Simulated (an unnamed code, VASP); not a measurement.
# LiBr: VASP beside the unnamed code, part 2 of 2

Wanted: the spread between two codes on one cell, functional and k mesh. The cell is taken from a series of runs on this material, whose earlier steps may have relaxed, scaled, displaced or heated it; both programs get it as it stands.

VASP 6.6.1 and the unnamed code.

So far: The structure; VASP: zone-centre phonons, LDA.

### 3. The unnamed code: zone-centre phonons, LDA

Level of this step: the unnamed code beside VASP: Kohn-Sham DFT, plane waves, LDA (unnamed code).

The unnamed code runs on its default PAW (the set named soft_2) files.

The same cell, functional (in two slightly different forms) and mesh now go to the unnamed code, which takes its cutoff from its data sets.

input.yaml

```yaml
crystal:
  lattice:
    - [0.0, 2.6549767116, 2.6549767116]
    - [2.6549767116, 0.0, 2.6549767116]
    - [2.6549767116, 2.6549767116, 0.0]
  atoms:
    - { symbol: Li, position: [0.0, 0.0, 0.0] }
    - { symbol: Br, position: [0.5, 0.5, 0.5] }
kpoints:
  mp_grid: { grid: [8, 8, 8] }
hamiltonian:
  xc: lda
scf:
  occupations: { method: fixed }
output:
  eigenvalues: true
phonons:
  method: dfpt
  dielectric: true
  rigid_motions: translations
  qmesh: [4, 4, 4]
  temperatures: { t_max: 1000, t_step: 50 }
  qpath:
    path:
      - [[0.0, 0.0, 0.0], [0.5, 0.0, 0.5], [0.625, 0.25, 0.625]]
      - [[0.375, 0.375, 0.75], [0.0, 0.0, 0.0], [0.5, 0.5, 0.5], [0.5, 0.25, 0.75], [0.5, 0.0, 0.5]]
    npoints: 10
```

Run with:

```sh
$ dft run input.yaml --threads 4 --pin off --max-ram 8192MiB --backend cpu --events-out ev --progress --plain --runs-dir out
```

Numbers of over 12 decimals in the logs are rounded to 6 here.

The program printed:

```text
Engine: dft, aarch64-unknown-linux-gnu
Pseudopotentials: kind: paw
Pseudopotential: Li, paw, valence charge 3, recommended cutoff 420 eV (normal), Li.paw
Pseudopotential: Br, paw, valence charge 7, recommended cutoff 420 eV (normal), Br.paw
Functional definition: SPW92
  exchange = slater_x
  correlation = pw_c
Crystal: 2 atoms, lattice volume = 37.429 Å³
Basis set: ecut = 420 eV, 725 PW (Γ), exchange–correlation on 54×54×54 points (8 copies of the dense FFT grid, shifted against one another)
Bands: 9, of which v1, the nominal top of the filled ones, is band 5 counted from 1 (4 counted from 0)
Symmetry: 48 space group operations
k-points: 59 of 512 (irreducible under 8 space group operations, time reversal used)
Non-local potential: Li, projectors of the file, l = 0: 3, l = 1: 2, l = 2: 1
Non-local potential: Br, projectors of the file, l = 0: 2, l = 1: 2, l = 2: 2
PAW form: soft (Blöchl's): semilocal exchange-correlation on the pseudo side does not see the compensation charge
PAW frozen core: Br, regenerated for the run's functional, and the local potential with it (the file was generated under x = pbe(κ = 0.804, μ = 0.219515), c = pbe(β = 0.066725))
PAW one-centre angular grid: Li, 110 points (default); XC on 64 Gauss nodes
PAW one-centre angular grid: Br, 110 points (default); XC on 64 Gauss nodes
Initial density: superposition of atomic densities (neutral atoms: chi_scale 0, normalization atom), corrected by the library's trained network
Initial wavefunctions: pseudopotential atomic-orbital guess
Functional: x = slater, c = lda
SCF iter   1: F=—  HF=-2898.681534 eV  |F-HF|=—  |Δ(HF+E_count)|=         —  Δρ=5.13e-3  dr2=4.25e-3  ethr=1.77e-3  ⟨swp⟩=5.0  Hψ=3165  notcnv=0  defer=109
preconditioner: auto → none  [insulator: Δε(μ)=5.153 eV  Ē_g=13.286 eV  n_scr=8 (ndim 8)  ℏωp=17.2 eV  f_vac=0.000  ε∞_Penn≈2.7]
SCF iter   2: F=—  HF=-2898.677373 eV  |F-HF|=—  |Δ(HF+E_count)|=   4.16e-3  Δρ=2.32e-3  dr2=9.31e-4  ethr=4.25e-5  ⟨swp⟩=2.0  Hψ=1408  notcnv=0  defer=114
SCF iter   3: F=—  HF=-2898.676553 eV  |F-HF|=—  |Δ(HF+E_count)|=   8.19e-4  Δρ=1.60e-4  dr2=4.68e-6  ethr=9.31e-6  ⟨swp⟩=2.0  Hψ=919  notcnv=0  defer=113
SCF iter   4: F=—  HF=-2898.676554 eV  |F-HF|=—  |Δ(HF+E_count)|=   4.57e-7  Δρ=2.45e-5  dr2=3.94e-7  ethr=4.68e-8  ⟨swp⟩=2.6  Hψ=782  notcnv=0  defer=60
SCF iter   5: F=—  HF=-2898.676552 eV  |F-HF|=—  |Δ(HF+E_count)|=   1.86e-6  Δρ=5.71e-6  dr2=3.45e-9  ethr=3.94e-9  ⟨swp⟩=2.0  Hψ=752  notcnv=0  defer=21
SCF iter   6: F=—  HF=-2898.676552 eV  |F-HF|=—  |Δ(HF+E_count)|=  5.47e-10  Δρ=1.19e-6  dr2=1.50e-10  ethr=3.45e-11  ⟨swp⟩=2.0  Hψ=646  notcnv=0  defer=21
SCF iter   7: F=-2898.676552 eV  HF=-2898.676552 eV  |F-HF|=9.09e-13  |Δ(HF+E_count)|=  1.36e-12  Δρ=2.85e-8  dr2=2.13e-13  ethr=1.00e-12  ⟨swp⟩=8.4  Hψ=3189  notcnv=0
SCF 1 converged in 7 iterations: F = -2898.676552 eV  dr2 = 2.13e-13
  greatest PAW one-centre occupation: 1.000 electrons in one spin orbital (limit 2), on the Li atom at site 0 (counted from 0), in its partial waves of l = 0
DFPT response loops at Γ: preconditioner auto → none (the input reference at scf.mixing.eps_inf says where Resta's filter doesn't serve); β = 0.50; Broyden in place of MSR1
── the response to a field inside a basis, on 8×8×8 k-points: an SCF that follows is theirs, and a resumed run solves both again ──
Bands: 6, of which v1, the nominal top of the filled ones, is band 5 counted from 1 (4 counted from 0)
k-points: 60 of 512 (irreducible under 12 space group operations)
Initial density: handed on by an earlier stage of this run
Initial wavefunctions: pseudopotential atomic-orbital guess (no wavefunctions were taken with the density)
Eigensolver: Dense (60 Hₖ)
SCF iter   1: F=—  HF=-2898.676656 eV  |F-HF|=—  |Δ(HF+E_count)|=         —  Δρ=7.32e-5  dr2=3.58e-7  ethr=1.00e-1
preconditioner: auto → none  [insulator: Δε(μ)=5.325 eV  Ē_g=11.265 eV  n_scr=8 (ndim 8)  ℏωp=17.2 eV  f_vac=0.000  ε∞_Penn≈3.3]
SCF iter   2: F=-2898.676657 eV  HF=-2898.676657 eV  |F-HF|=1.22e-7  |Δ(HF+E_count)|=   3.56e-7  Δρ=3.69e-5  dr2=8.91e-8  ethr=3.58e-9
SCF 1 converged in 2 iterations: F = -2898.676657 eV  dr2 = 8.91e-8
DFPT response loops at Γ: mixed as the last ones told, above
NSCF: frozen V_eff on 29 k-points
NSCF: frozen V_eff on 576 k-points
DFPT response loops at q = (0, 0, 0.25) (fractional): mixed as the last ones told, above
NSCF: frozen V_eff on 300 k-points
DFPT response loops at q = (0, 0, -0.5) (fractional): mixed as the last ones told, above
NSCF: frozen V_eff on 328 k-points
DFPT response loops at q = (0, 0.25, 0.25) (fractional): mixed as the last ones told, above
NSCF: frozen V_eff on 1024 k-points
DFPT response loops at q = (0, 0.25, -0.5) (fractional): mixed as the last ones told, above
NSCF: frozen V_eff on 576 k-points
DFPT response loops at q = (0, 0.25, -0.25) (fractional): mixed as the last ones told, above
NSCF: frozen V_eff on 190 k-points
DFPT response loops at q = (0, -0.5, -0.5) (fractional): mixed as the last ones told, above
NSCF: frozen V_eff on 328 k-points
DFPT response loops at q = (0.25, -0.5, -0.25) (fractional): mixed as the last ones told, above
SCF converged after 7 iterations
Free energy (F): -2898.676552 eV
Harris-Foulkes:  -2898.676552 eV  (|F-HF|=9.09e-13)
Internal energy: -2898.676552 eV  (E = F + TS)
E sigma→0 (E₀):  -2898.676552 eV
Fermi energy:    2.772893 eV
--- Per-component energies (eV) ---
  E_band       = -94.705187
  E_kinetic    = 157.231429
  E_local      = -293.306207  (includes V_loc(G=0)·N_el)
  E_nonlocal   = 38.986139
  E_hartree    = 73.165967
  E_xc         = -273.157828
  E_vxc        = -120.347866  (∫ρ·V_xc dr)
  E_paw        = -2179.177689  (= ΣΔE_a)
  E_vpaw       = -23.600608  (= ΣTr[D̂ρ^β])
  E_aug_tail   = -0.000004  (compensation charges beyond the density's cutoff)
  E_ewald      = -422.624870
  E_core_change = 0.206511  (= ΣΔE_core)
  E_smearing   = -0.000000  (= −TS)
  E_closure    = 0.000000  (closes the sum)
  Σ components = -2898.676552   (vs F -2898.676552, Δ=0.00e0)
--- Band table (eV; the first three rows and the last of 59) ---
  k-point 0: bands = ["-40.4147", "-11.1162", "2.7729", "2.7729", "2.7729", "7.9232", "13.2350", "13.2350", "13.2350"]
  k-point 1: bands = ["-40.4144", "-11.0359", "2.0752", "2.7212", "2.7212", "8.4686", "12.4957", "13.0802", "13.0802"]
  k-point 2: bands = ["-40.4136", "-10.8303", "0.7893", "2.6051", "2.6051", "8.7640", "11.8726", "11.8726", "12.7867"]
  k-point 58: bands = ["-40.4118", "-10.2511", "0.1640", "0.1640", "1.4022", "11.0197", "11.2952", "12.3490", "12.3490"]
--- Phonons (Γ-DFPT): 2 representative perturbations + reference, on 59 of 512 k-points (Σ response iterations 7) ---
  k mesh reduced under 8 symmetry operations, with k and −k counted as one. Each operation leaves every solved perturbation unchanged. A smaller set is not considered because the run solves the response to a homogeneous field
  ASR residual: 4.848e-5 → 0.000e0 eV/Å²; symmetrization residual: 2.771e-8 eV/Å²
  ASR residual per site (eV/Å²): 3.23e-6 4.85e-5
  Γ frequencies (cm⁻¹): 0.00 0.00 0.00 196.05 196.05 196.05
  ε∞ (high-frequency dielectric tensor):
        3.689709    -0.000000    -0.000000
       -0.000000     3.689709    -0.000000
       -0.000000    -0.000000     3.689709
  ε⁰ (static dielectric tensor: ions relaxed, cell fixed):
       11.559166    -0.000000    -0.000000
       -0.000000    11.559166    -0.000000
       -0.000000    -0.000000    11.559166
  ε⁰ − ε∞ (ionic part):
        7.869458    -0.000000    -0.000000
       -0.000000     7.869458     0.000000
       -0.000000     0.000000     7.869458
  softest optical mode at Γ: 196.05 cm⁻¹; the repairs (sum rule, projections) moved no ω² at Γ by more than (0.41 cm⁻¹)²
  Born effective charges Z* (e; rows j = field, columns β = displacement):
    site 0:
         1.21208   -0.00000   -0.00000
         0.00000    1.21208    0.00000
        -0.00000    0.00000    1.21208
    site 1:
        -1.21208    0.00000    0.00000
        -0.00000   -1.21208   -0.00000
         0.00000   -0.00000   -1.21208
  Z* charge neutrality: 2.883e-4 e pre-enforcement
  solved inside a basis spanned on kpoints, on 8×8×8 k-points, its susceptibility summed on 12×12×12: ε∞ is read to err by 8.4e-3, Z* by 7.6e-3 e (field_mesh: kpoints solves on kpoints); Z* is corrected for what the basis lacks
  optical modes at Γ without the LO–TO term, one row a degenerate level:
      ω (cm⁻¹)  modes    IR ((D/Å)²/amu)
        196.05      3            15.9241
  optical modes at Γ + LO–TO along q̂ = [1.0000, 0.0000, 0.0000]:
      ω (cm⁻¹)  modes    IR ((D/Å)²/amu)
        196.05      2            10.6161
        347.00      1             5.3080
  optical modes at Γ + LO–TO along q̂ = [0.0000, 1.0000, 0.0000]:
      ω (cm⁻¹)  modes    IR ((D/Å)²/amu)
        196.05      2            10.6161
        347.00      1             5.3080
  optical modes at Γ + LO–TO along q̂ = [0.0000, 0.0000, 1.0000]:
      ω (cm⁻¹)  modes    IR ((D/Å)²/amu)
        196.05      2            10.6161
        347.00      1             5.3080
--- Phonons (arbitrary-q DFPT): 8 irreducible q on the 4×4×4 mesh ---
  q = [0.0000, 0.0000, 0.0000] (star 1, of the zone-centre solve; hermiticity 6.14e-8, symmetrization 9.40e-14): -0.00 0.00 0.00 196.05 196.05 196.05
  q = [0.0000, 0.0000, 0.2500] (star 8, 2 solved perturbations on 288 of 512 k-point pairs; hermiticity 1.19e-7, symmetrization 1.05e-13): 56.20 56.20 95.70 204.93 204.93 359.90
  q = [0.0000, 0.0000, -0.5000] (star 4, 2 solved perturbations on 150 of 512 k-point pairs; hermiticity 9.52e-14, symmetrization 1.31e-13): 76.65 76.65 130.86 214.55 214.55 373.80
  q = [0.0000, 0.2500, 0.2500] (star 6, 4 solved perturbations in 528 linear systems a pass and spin channel, the states on 164 of 512 k-point pairs; hermiticity 6.75e-8, symmetrization 1.55e-13): 60.96 60.96 105.24 203.11 203.11 288.46
  q = [0.0000, 0.2500, -0.5000] (star 24, 4 solved perturbations in 1600 linear systems a pass and spin channel, the states on 512 of 512 k-point pairs; hermiticity 4.47e-8, symmetrization 5.82e-14): 80.30 98.29 116.22 208.49 216.32 283.92
  q = [0.0000, 0.2500, -0.2500] (star 12, 4 solved perturbations in 904 linear systems a pass and spin channel, the states on 288 of 512 k-point pairs; hermiticity 1.68e-7, symmetrization 9.89e-14): 77.80 88.61 118.23 210.42 212.47 317.62
  q = [0.0000, -0.5000, -0.5000] (star 3, 4 solved perturbations in 308 linear systems a pass and spin channel, the states on 95 of 512 k-point pairs; hermiticity 1.12e-7, symmetrization 1.25e-13): 78.08 78.08 114.84 205.11 205.11 221.49
  q = [0.2500, -0.5000, -0.2500] (star 6, 4 solved perturbations in 502 linear systems a pass and spin channel, the states on 164 of 512 k-point pairs; hermiticity 4.39e-8, symmetrization 1.06e-13): 100.72 102.47 102.47 216.17 216.17 248.44
  sum rule: each row above includes the acoustic sum rule's correction from the zone centre's row sums; it moved no ω² by more than (0.41 cm⁻¹)²
  mesh force constants: q→R imaginary residual 2.21e-18; ASR residual 4.848e-5 → 0.000e0 eV/Å²; symmetrization residual 6.661e-16 eV/Å²
  interpolated dispersion: 63 rows × 6 modes
  density of states and harmonic sums: on the 20×20×20 q-mesh, interpolated from the force constants of a 4×4×4 supercell (with the dipole–dipole term)
  largest difference from the sums on the solved wave vectors: F 1.21e-2 eV, S 1.61e-5 and C_V 3.99e-6 eV/K
  zero-point energy: 0.061540 eV/cell   skipped modes (ω ≤ 0): 3   left out of the sums: 6.25e-5 of the cell's modes: C_V's classical limit lies that fraction below 3 k_B per atom; for a crystal, a wire or a layer, F and S can be off by more, and a phonons.interpolated_qmesh denser along its periods is the remedy for the sampling
```

Elapsed: 67 s, on 4 threads of Arm Neoverse N1, shared host; peak memory 0.63 GiB.

The column dr2 measures how far the density is from self-consistency, as an energy; F and HF (Harris–Foulkes) agree once it is small.

### 4. Differences

Known differences besides the potentials themselves: fixed occupations in the unnamed code, narrow Gaussian smearing in VASP; VASP's run holds the zone centre alone; VASP's response is taken on the typed mesh, the unnamed code refines its own for the field response alone; the cutoff is 420 eV in the unnamed code and 750 eV in VASP; VASP's log shows a relativistic correction to its local exchange, the unnamed code's none. Total energies have different zeros and are not compared.

Both answers:

```
                                     quantity  unnamed  VASP  difference
                                        ε∞ xx    3.69   3.69     -0.11 %
                                        ε∞ yy    3.69   3.69     -0.11 %
                                        ε∞ zz    3.69   3.69     -0.11 %
Born charge of Li1 (mean of the diagonal) (e)    1.21   1.21        0.00
Born charge of Br2 (mean of the diagonal) (e)   -1.21  -1.21        0.00
                   optical mode 1 to 3 (cm⁻¹)   196.1  193.6     +1.28 %
```

Modes are paired by rising frequency, not by their patterns, so a pair may set unlike modes beside each other; they are those without the splitting of longitudinal modes.

### 5. What came out

- r.m.s. difference of the optical zone-centre modes, each program's sorted by frequency (zone-centre phonons, LDA): 2.5 cm⁻¹
- difference in optical mode 1 to 3 (zone-centre phonons, LDA): +1.3 %

What this shows: The r.m.s. difference of the optical zone-centre modes, each program's sorted by frequency is 2.5 cm⁻¹ (zone-centre phonons, LDA). Among the rows given in per cent, the largest difference of the zone-centre phonons, LDA pair is in optical mode 1 to 3, +1.3 %. Such differences can come from data sets, numerical settings and the points named under the comparisons, not from the functional's error against experiment.

[Lines on the potential files, build, host, timing and source positions are cut from VASP's logs without a mark.]

[Logs are printed without paths, hosts, clocks, repeated set-up lines and the standing remarks that a program may print on its own settings, such as how far it seeks lower states.]

[Hosts, paths, dates, database ids (printed as entryN), source tags and the programs' standing remarks are cut or masked in the printed files.]

[VASP runs that did not converge can be left out without a line of their own.]
